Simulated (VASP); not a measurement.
# Lattice of Ba2CaMoO6 across functionals and dispersion corrections, part 2 of 3

Which functional gives the lattice of Ba2CaMoO6 as experiment finds it, and is a dearer one worth its cost? The start is a cell from a database of measured crystal structures.

VASP 6.6.1, plane waves and PAW; the level of theory is named at each step.

So far. Step 2 (Relaxation with LDA): It ends with forces under 0.001 eV/Å and a pressure of 0.02 GPa. The volume lies -3.4 % from that of the database's start, which holds the thermal and zero-point expansion of its experiment. LDA is known to overbind. The conventional cell has a = 8.285 Å.

## Step 3: Relaxation with PBEsol

This step: PBEsol; plane waves and PAW (Ba_sv, Ca_sv, Mo_sv, O) (VASP 6.6.1).

PBEsol restores the gradient expansion of exchange and is tuned for the cells of solids.

INCAR reads:

```
SYSTEM = Ba2CaMoO6
PREC = Accurate
ENCUT = 560
EDIFF = 1E-06
NELM = 100
ISMEAR = -1
SIGMA = 0.05
LREAL = .FALSE.
ALGO = Normal
GGA = PS
NBANDS = 50
LASPH = .TRUE.
LORBIT = 11
LWAVE = .FALSE.
LCHARG = .FALSE.
KPAR = 8
IBRION = 2
NSW = 60
ISIF = 3
EDIFFG = -0.01
```

POSCAR reads:

```
Ba2CaMoO6
1.0
    0.0000000000      4.1900565000      4.1900565000
    4.1900565000      0.0000000000      4.1900565000
    4.1900565000      4.1900565000      0.0000000000
Ba Ca Mo O
2 1 1 6
Direct
    0.2500000000      0.2500000000      0.2500000000
    0.7500000000      0.7500000000      0.7500000000
    0.0000000000      0.0000000000      0.0000000000
    0.5000000000      0.5000000000      0.5000000000
    0.7281400000      0.2718600000      0.2718600000
    0.2718600000      0.7281400000      0.2718600000
    0.2718600000      0.7281400000      0.7281400000
    0.7281400000      0.2718600000      0.7281400000
    0.2718600000      0.2718600000      0.7281400000
    0.7281400000      0.7281400000      0.2718600000
```

KPOINTS reads:

```
Automatic mesh
0
Gamma
4 4 4
0 0 0
```

The projector-augmented-wave data sets are Ba_sv, Ca_sv, Mo_sv and O (PBE family, release 64).

Launch:

```bash
$ mpirun -np 8 vasp_std
```

Log:

```text
[banner, memory and clock lines left out]
running    8 mpi-ranks, on    1 nodes
 distrk:  each k-point on    1 cores,    8 groups
 distr:  one band on    1 cores,    1 groups

 POSCAR found type information on POSCAR BaCaMoO
 POSCAR found :  4 types and      10 ions
 [... a notice as in an earlier step ...]

 [... a notice as in an earlier step ...]

 LDA part: xc-table for (Slater+PW92), standard interpolation
 POSCAR, INCAR and KPOINTS ok, starting setup
 FFT: planning ... GRIDC
 FFT: planning ... GRID_SOFT
 FFT: planning ... GRID
 WAVECAR not read
 entering main loop
       N       E                     dE             d eps       ncg     rms          rms(c)
DAV:   1     0.757868913272E+03    0.75787E+03   -0.45253E+04   800   0.166E+03
DAV:   2    -0.364913234978E+02   -0.79436E+03   -0.76751E+03  1010   0.409E+02
DAV:   3    -0.904171764917E+02   -0.53926E+02   -0.53549E+02  1000   0.113E+02
DAV:   4    -0.925702816493E+02   -0.21531E+01   -0.21501E+01  1312   0.184E+01
DAV:   5    -0.926008230648E+02   -0.30541E-01   -0.30531E-01  1048   0.221E+00    0.575E+01
DAV:   6    -0.783038354594E+02    0.14297E+02   -0.93214E+01   860   0.450E+01    0.119E+01
DAV:   7    -0.773595199630E+02    0.94432E+00   -0.15215E+01   904   0.190E+01    0.129E+01
DAV:   8    -0.769978665399E+02    0.36165E+00   -0.15022E+00   952   0.629E+00    0.208E+00
DAV:   9    -0.769913618453E+02    0.65047E-02   -0.16091E-01  1184   0.173E+00    0.135E+00
DAV:  10    -0.769860117647E+02    0.53501E-02   -0.49670E-02  1000   0.123E+00    0.316E-01
DAV:  11    -0.769854939338E+02    0.51783E-03   -0.69052E-03   958   0.399E-01    0.978E-02
DAV:  12    -0.769855191796E+02   -0.25246E-04   -0.55827E-04  1024   0.129E-01    0.359E-02
DAV:  13    -0.769855494252E+02   -0.30246E-04   -0.72024E-05  1022   0.468E-02    0.734E-03
DAV:  14    -0.769855499390E+02   -0.51378E-06   -0.12421E-05   984   0.158E-02    0.752E-03
DAV:  15    -0.769855493100E+02    0.62903E-06   -0.12561E-06   630   0.570E-03
   1 F= -.76985549E+02 E0= -.76985549E+02  d E =-.769855E+02
 curvature:   0.00 expect dE= 0.000E+00 dE for cont linesearch  0.000E+00
 trial: gam= 0.00000 g(F)=  0.341E-01 g(S)=  0.316E-06 ort = 0.000E+00 (trialstep = 0.100E+01)
 search vector abs. value=  0.341E-01
 bond charge predicted
       N       E                     dE             d eps       ncg     rms          rms(c)
DAV:   1    -0.769828356899E+02    0.27142E-02   -0.93573E+00   816   0.134E+01    0.233E+00
DAV:   2    -0.769899158175E+02   -0.70801E-02   -0.14982E-01   952   0.188E+00    0.152E+00
DAV:   3    -0.769887682800E+02    0.11475E-02   -0.83340E-03  1132   0.509E-01    0.313E-01
DAV:   4    -0.769886512042E+02    0.11708E-03   -0.24949E-03   952   0.243E-01    0.195E-01
DAV:   5    -0.769885796538E+02    0.71550E-04   -0.40682E-04   930   0.981E-02    0.250E-02
DAV:   6    -0.769885739012E+02    0.57526E-05   -0.23661E-05  1008   0.249E-02    0.135E-02
DAV:   7    -0.769885720352E+02    0.18660E-05   -0.49366E-06   940   0.128E-02    0.174E-03
DAV:   8    -0.769885721588E+02   -0.12358E-06   -0.90037E-07   584   0.469E-03
   2 F= -.76988572E+02 E0= -.76988572E+02  d E =-.302285E-02
[...]
3 F= -.76994815E+02 E0= -.76994815E+02  d E =-.926610E-02
[...]
4 F= -.76996439E+02 E0= -.76996439E+02  d E =-.162371E-02
 trial-energy change:   -0.001624  1 .order   -0.001614   -0.005889    0.002661
 step:   0.6263(harm=  0.6263)  dis= 0.00198  next Energy=   -76.996844 (dE=-0.203E-02)
 bond charge predicted
       N       E                     dE             d eps       ncg     rms          rms(c)
DAV:   1    -0.770012458098E+02   -0.48066E-02   -0.14174E-01   880   0.226E+00    0.662E-01
DAV:   2    -0.769973747110E+02    0.38711E-02   -0.11406E-02   920   0.594E-01    0.149E-01
DAV:   3    -0.769969503865E+02    0.42432E-03   -0.17976E-03  1020   0.201E-01    0.593E-02
DAV:   4    -0.769968670054E+02    0.83381E-04   -0.33973E-04  1050   0.108E-01    0.717E-02
DAV:   5    -0.769968553377E+02    0.11668E-04   -0.12125E-04  1402   0.461E-02    0.326E-02
DAV:   6    -0.769968555921E+02   -0.25432E-06   -0.40078E-05   956   0.317E-02    0.199E-02
DAV:   7    -0.769968528975E+02    0.26946E-05   -0.77839E-06  1016   0.135E-02    0.219E-03
DAV:   8    -0.769968523705E+02    0.52696E-06   -0.10601E-06   686   0.392E-03
   5 F= -.76996852E+02 E0= -.76996852E+02  d E =-.203696E-02
 curvature:  -0.37 expect dE=-0.424E-06 dE for cont linesearch -0.213E-06
 trial: gam=-0.01217 g(F)=  0.148E-06 g(S)=  0.990E-06 ort = 0.663E-04 (trialstep = 0.853E+00)
 search vector abs. value=  0.664E-06
 reached required accuracy - stopping structural energy minimisation
```

The job ended after 45 s (8 MPI ranks of Intel Xeon 6975P-C (Granite Rapids), shared host; peak memory 3.2 GiB; 5.7 min of CPU time).

From OUTCAR (step 3):

```text
The static configuration has the point symmetry O_h .

 Found      8 irreducible k-points:

   NELECT =      80.0000    total number of electrons

 E-fermi :   3.8962

 k-point     1 :       0.0000    0.0000    0.0000
  band No.  band energies     occupation
    ...
     36       2.4912      2.00000
     37       2.4912      2.00000
     38       2.8220      2.00000
     39       2.8220      2.00000
     40       2.8220      2.00000
     41       5.2950      0.00000
     42       5.2950      0.00000
     43       5.2950      0.00000
     44       7.3064      0.00000
     45       7.3064      0.00000
    ...

 k-point     2 :       0.2500    0.0000    0.0000
  band No.  band energies     occupation
    ...
     36       2.2319      2.00000
     37       2.2319      2.00000
     38       2.5785      2.00000
     39       2.5785      2.00000
     40       2.6918      2.00000
     41       5.4359      0.00000
     42       5.5353      0.00000
     43       5.5353      0.00000
     44       8.0255      0.00000
     45       8.0255      0.00000
    ...

  Total       -0.0082725     -0.0082725     -0.0082725     -0.0000000      0.0000000     -0.0000000
  in kB       -0.0906306     -0.0906306     -0.0906306     -0.0000000      0.0000000     -0.0000000
  external PRESSURE =      -0.0906306 kB  Pullay stress =       0.0000000 kB

  energy-cutoff  :      560.00
  volume of cell :      146.24
      direct lattice vectors                 reciprocal lattice vectors
     0.000000000  4.181655886  4.181655886    -0.119569858  0.119569858  0.119569858
     4.181655886  0.000000000  4.181655886     0.119569858 -0.119569858  0.119569858
     4.181655886  4.181655886  0.000000000     0.119569858  0.119569858 -0.119569858

 POSITION                                       TOTAL-FORCE (eV/Angst)
 -----------------------------------------------------------------------------------
      2.09083      2.09083      2.09083        -0.000000      0.000000      0.000000
      6.27248      6.27248      6.27248        -0.000000      0.000000     -0.000000
      0.00000      0.00000      0.00000        -0.000000      0.000000      0.000000
      4.18166      4.18166      4.18166        -0.000000      0.000000     -0.000000
      2.26264      4.18166      4.18166         0.000716      0.000000      0.000000
      4.18166      2.26264      4.18166        -0.000000      0.000716      0.000000
      6.10067      4.18166      4.18166        -0.000716      0.000000     -0.000000
      4.18166      6.10067      4.18166        -0.000000     -0.000716     -0.000000
      4.18166      4.18166      2.26264        -0.000000      0.000000      0.000716
      4.18166      4.18166      6.10067        -0.000000      0.000000     -0.000716
 -----------------------------------------------------------------------------------
    total drift:                               -0.000000      0.000000      0.000000

  FREE ENERGIE OF THE ION-ELECTRON SYSTEM (eV)
  ---------------------------------------------------
  free  energy   TOTEN  =       -76.9968523705 eV

  energy  without entropy=      -76.9968523702  energy(sigma->0) =      -76.99685237

 total charge
# of ion       s       p       d       tot
------------------------------------------
    1        1.993   5.610   0.258   7.861
    2        1.993   5.610   0.258   7.861
    3        2.046   5.900   0.349   8.294
    4        2.422   6.424   3.558  12.405
    5        1.561   3.445   0.000   5.006
    6        1.561   3.445   0.000   5.006
    7        1.561   3.445   0.000   5.006
    8        1.561   3.445   0.000   5.006
    9        1.561   3.445   0.000   5.006
   10        1.561   3.445   0.000   5.006
--------------------------------------------------
tot         17.819  44.215   4.424  66.458

[... 8 parts as in an earlier step ...]

[... 5 further parts left out ...]
```

CONTCAR:

```
Ba2CaMoO6
   1.00000000000000
     0.0000000000000000    4.1816558860342434    4.1816558860342434
     4.1816558860342434    0.0000000000000000    4.1816558860342434
     4.1816558860342434    4.1816558860342434    0.0000000000000000
  Ba              Ca              Mo              O
     2     1     1     6
Direct
     0.2500000000000000    0.2500000000000000    0.2500000000000000
     0.7500000000000000    0.7500000000000000    0.7500000000000000
     0.0000000000000000    0.0000000000000000    0.0000000000000000
     0.5000000000000000    0.5000000000000000    0.5000000000000000
     0.7294561460787360    0.2705438539212640    0.2705438539212640
     0.2705438539212640    0.7294561460787360    0.2705438539212640
     0.2705438539212640    0.7294561460787360    0.7294561460787360
     0.7294561460787360    0.2705438539212640    0.7294561460787360
     0.2705438539212640    0.2705438539212640    0.7294561460787360
     0.7294561460787360    0.7294561460787360    0.2705438539212640
```

The PAW data sets were made with PBE, which is usual practice but a small mismatch for other functionals.

The steps of the relaxation:

| step | energy less that of the first step (eV) | largest force (eV/Å) | pressure (GPa) | volume (Å³) |
| --- | --- | --- | --- | --- |
| 1 | 0.0000 | 0.3431 | 0.01 | 147.13 |
| 2 | -0.0030 | 0.2754 | -1.30 | 147.14 |
| 3 | -0.0093 | 0.0009 | -0.73 | 147.13 |
| 4 | -0.0109 | 0.0021 | 0.33 | 145.84 |
| 5 | -0.0113 | 0.0007 | -0.01 | 146.24 |

| conventional cell, symmetrised | before | after | change |
| --- | --- | --- | --- |
| a (Å) | 8.380 | 8.363 | -0.2 % |
| b (Å) | 8.380 | 8.363 | -0.2 % |
| c (Å) | 8.380 | 8.363 | -0.2 % |
| volume (Å³/atom) | 14.71 | 14.62 | -0.6 % |

The atoms that moved most (Å, as changes of fractional coordinates times the final cell):

| atom | dx | dy | dz | length |
| --- | --- | --- | --- | --- |
| O6 | 0.000 | -0.011 | 0.000 | 0.011 |
| O5 | -0.011 | 0.000 | 0.000 | 0.011 |
| O9 | 0.000 | 0.000 | -0.011 | 0.011 |
| O8 | 0.000 | 0.011 | 0.000 | 0.011 |
| O10 | 0.000 | 0.000 | 0.011 | 0.011 |
| O7 | 0.011 | 0.000 | 0.000 | 0.011 |

Final coordinates:

```xyz
10
Lattice="0.0000 4.1817 4.1817 4.1817 0.0000 4.1817 4.1817 4.1817 0.0000" Properties=species:S:1:pos:R:3 pbc="T T T"
Ba    2.0908    2.0908    2.0908
Ba    6.2725    6.2725    6.2725
Ca    0.0000    0.0000    0.0000
Mo    4.1817    4.1817    4.1817
O     2.2626    4.1817    4.1817
O     4.1817    2.2626    4.1817
O     6.1007    4.1817    4.1817
O     4.1817    6.1007    4.1817
O     4.1817    4.1817    2.2626
O     4.1817    4.1817    6.1007
```

This step gave:

| Item | Value |
| --- | --- |
| free energy (TOTEN) | -76.9969 eV |
| Fermi energy | 3.896 eV |
| pressure | -0.009063 GPa |
| SCF cycles over all ionic steps | 46 |
| gap on the k-mesh | 2.100 eV |
| least direct gap on the k-mesh | 2.177 eV |

It ends at 14.62 Å³/atom, -0.6 % from the start, with -0.01 GPa left. The conventional cell has a = 8.363 Å.

## Step 4: Relaxation with r2SCAN

This step: r2SCAN; plane waves and PAW (Ba_sv, Ca_sv, Mo_sv, O) (VASP 6.6.1).

r2SCAN adds the kinetic-energy density, costs more than a GGA and is run with LASPH.

INCAR, as its differences from that of step 3:

```diff
@@ -9,5 +9,5 @@
 ALGO = Normal
-GGA = PS
+METAGGA = R2SCAN
+LASPH = .TRUE.
 NBANDS = 50
-LASPH = .TRUE.
 LORBIT = 11
```

POSCAR is that of step 3.

KPOINTS is that of step 3.

Launch:

```bash
$ mpirun -np 8 vasp_std
```

Log:

```text
[banner, memory and clock lines left out]
running    8 mpi-ranks, on    1 nodes
[...]
[... a notice as in an earlier step ...]

 [... a notice as in an earlier step ...]

 LDA part: xc-table for (None), standard interpolation
 POSCAR, INCAR and KPOINTS ok, starting setup
[...]
entering main loop
       N       E                     dE             d eps       ncg     rms          rms(c)
DAV:   1     0.686799078491E+03    0.68680E+03   -0.46275E+04   800   0.170E+03
DAV:   2    -0.134991012110E+03   -0.82179E+03   -0.79423E+03  1010   0.422E+02
DAV:   3    -0.191274015203E+03   -0.56283E+02   -0.55884E+02  1016   0.117E+02
DAV:   4    -0.193661053118E+03   -0.23870E+01   -0.23823E+01  1336   0.194E+01
[...]
DAV:  13    -0.151208863130E+03   -0.18641E-04   -0.44036E-05  1096   0.438E-02    0.156E-02
DAV:  14    -0.151208865628E+03   -0.24978E-05   -0.39723E-06   872   0.116E-02    0.303E-03
DAV:  15    -0.151208864965E+03    0.66312E-06   -0.58307E-07   640   0.456E-03
   1 F= -.15120886E+03 E0= -.15120886E+03  d E =-.151209E+03
[... from here on, the cycles between the ionic steps are left out ...]
   2 F= -.15117686E+03 E0= -.15117686E+03  d E =0.320018E-01
   3 F= -.15122683E+03 E0= -.15122683E+03  d E =-.179645E-01
   4 F= -.15122683E+03 E0= -.15122683E+03  d E =-.179607E-01
   5 F= -.15122757E+03 E0= -.15122757E+03  d E =-.742840E-03
 trial-energy change:   -0.000743  1 .order   -0.000748   -0.001479   -0.000018
 step:   0.8835(harm=  0.8832)  dis= 0.00258  next Energy=  -151.227569 (dE=-0.743E-03)
 reached required accuracy - stopping structural energy minimisation
```

Run time: 2 min. Hardware: 8 MPI ranks; peak memory 3.4 GiB.

From OUTCAR (step 4):

```text
  Total        0.0272580      0.0272580      0.0272580     -0.0000000     -0.0000000      0.0000000
  in kB        0.2925757      0.2925757      0.2925757     -0.0000000     -0.0000000      0.0000000
  external PRESSURE =       0.2925757 kB  Pullay stress =       0.0000000 kB

 POSITION                                       TOTAL-FORCE (eV/Angst)
 -----------------------------------------------------------------------------------
      2.10514      2.10514      2.10514         0.000000      0.000000      0.000000
      6.31543      6.31543      6.31543        -0.000000     -0.000000      0.000000
      0.00000      4.21029      4.21029         0.000000     -0.000000      0.000000
      4.21029      4.21029      4.21029         0.000000     -0.000000      0.000000
      2.28651      4.21029      4.21029        -0.003550     -0.000000     -0.000000
      4.21029      2.28651      4.21029         0.000000     -0.003550     -0.000000
      6.13407      4.21029      4.21029         0.003550     -0.000000      0.000000
      4.21029      6.13407      4.21029         0.000000      0.003550      0.000000
      4.21029      4.21029      2.28651         0.000000     -0.000000     -0.003550
      4.21029      4.21029      6.13407         0.000000     -0.000000      0.003550
 -----------------------------------------------------------------------------------
    total drift:                               -0.000000     -0.000000      0.000000

  FREE ENERGIE OF THE ION-ELECTRON SYSTEM (eV)
  ---------------------------------------------------
  free  energy   TOTEN  =      -151.2275684685 eV

  energy  without entropy=     -151.2275684685  energy(sigma->0) =     -151.22756847

[... 2 parts as in an earlier step ...]

[... 2 further parts left out ...]
[key lines of the parts left out:]
E-fermi :   3.8036
```

Step by step:

| step | energy less that of the first step (eV) | largest force (eV/Å) | pressure (GPa) | volume (Å³) |
| --- | --- | --- | --- | --- |
| 1 | 0.0000 | 0.2942 | 2.45 | 147.13 |
| 2 | 0.0320 | 0.6245 | -3.34 | 151.98 |
| 3 | -0.0180 | 0.0688 | 0.17 | 148.91 |
| 4 | -0.0180 | 0.0620 | 0.21 | 148.87 |
| 5 | -0.0187 | 0.0035 | 0.03 | 149.27 |

| conventional cell, symmetrised | before | after | change |
| --- | --- | --- | --- |
| a (Å) | 8.380 | 8.421 | +0.5 % |
| b (Å) | 8.380 | 8.421 | +0.5 % |
| c (Å) | 8.380 | 8.421 | +0.5 % |
| volume (Å³/atom) | 14.71 | 14.93 | +1.5 % |

Final coordinates:

```cif
data_structure
_symmetry_space_group_name_H-M 'P 1'
_symmetry_Int_Tables_number 1
_cell_length_a 5.9542
_cell_length_b 5.9542
_cell_length_c 5.9542
_cell_angle_alpha 60.000
_cell_angle_beta 60.000
_cell_angle_gamma 60.000
_cell_volume 149.27
loop_
_atom_site_label
_atom_site_type_symbol
_atom_site_fract_x
_atom_site_fract_y
_atom_site_fract_z
_atom_site_occupancy
Ba1 Ba 0.25000 0.25000 0.25000 1
Ba2 Ba 0.75000 0.75000 0.75000 1
Ca3 Ca 0.00000 0.00000 0.00000 1
Mo4 Mo 0.50000 0.50000 0.50000 1
O5 O 0.72846 0.27154 0.27154 1
O6 O 0.27154 0.72846 0.27154 1
O7 O 0.27154 0.72846 0.72846 1
O8 O 0.72846 0.27154 0.72846 1
O9 O 0.27154 0.27154 0.72846 1
O10 O 0.72846 0.72846 0.27154 1
```

It ends at 14.93 Å³/atom, +1.5 % from the start, with 0.03 GPa left. The conventional cell has a = 8.421 Å.

(Part 2 of 3 ends here.)

[Lines on the potential files, build, host, timing and source positions are cut from VASP's logs without a mark.]

[Logs are printed without paths, hosts, clocks, repeated set-up lines and the standing remarks that a program may print on its own settings, such as how far it seeks lower states.]

[Hosts, paths, dates, database ids (printed as entryN), source tags and the programs' standing remarks are cut or masked in the printed files.]

[A measured line is paired with the nearest computed mode of its activity, which favours agreement.]

[In band tables of VASP the shares of atoms and orbitals are scaled to a sum of 1 inside the atoms' spheres.]
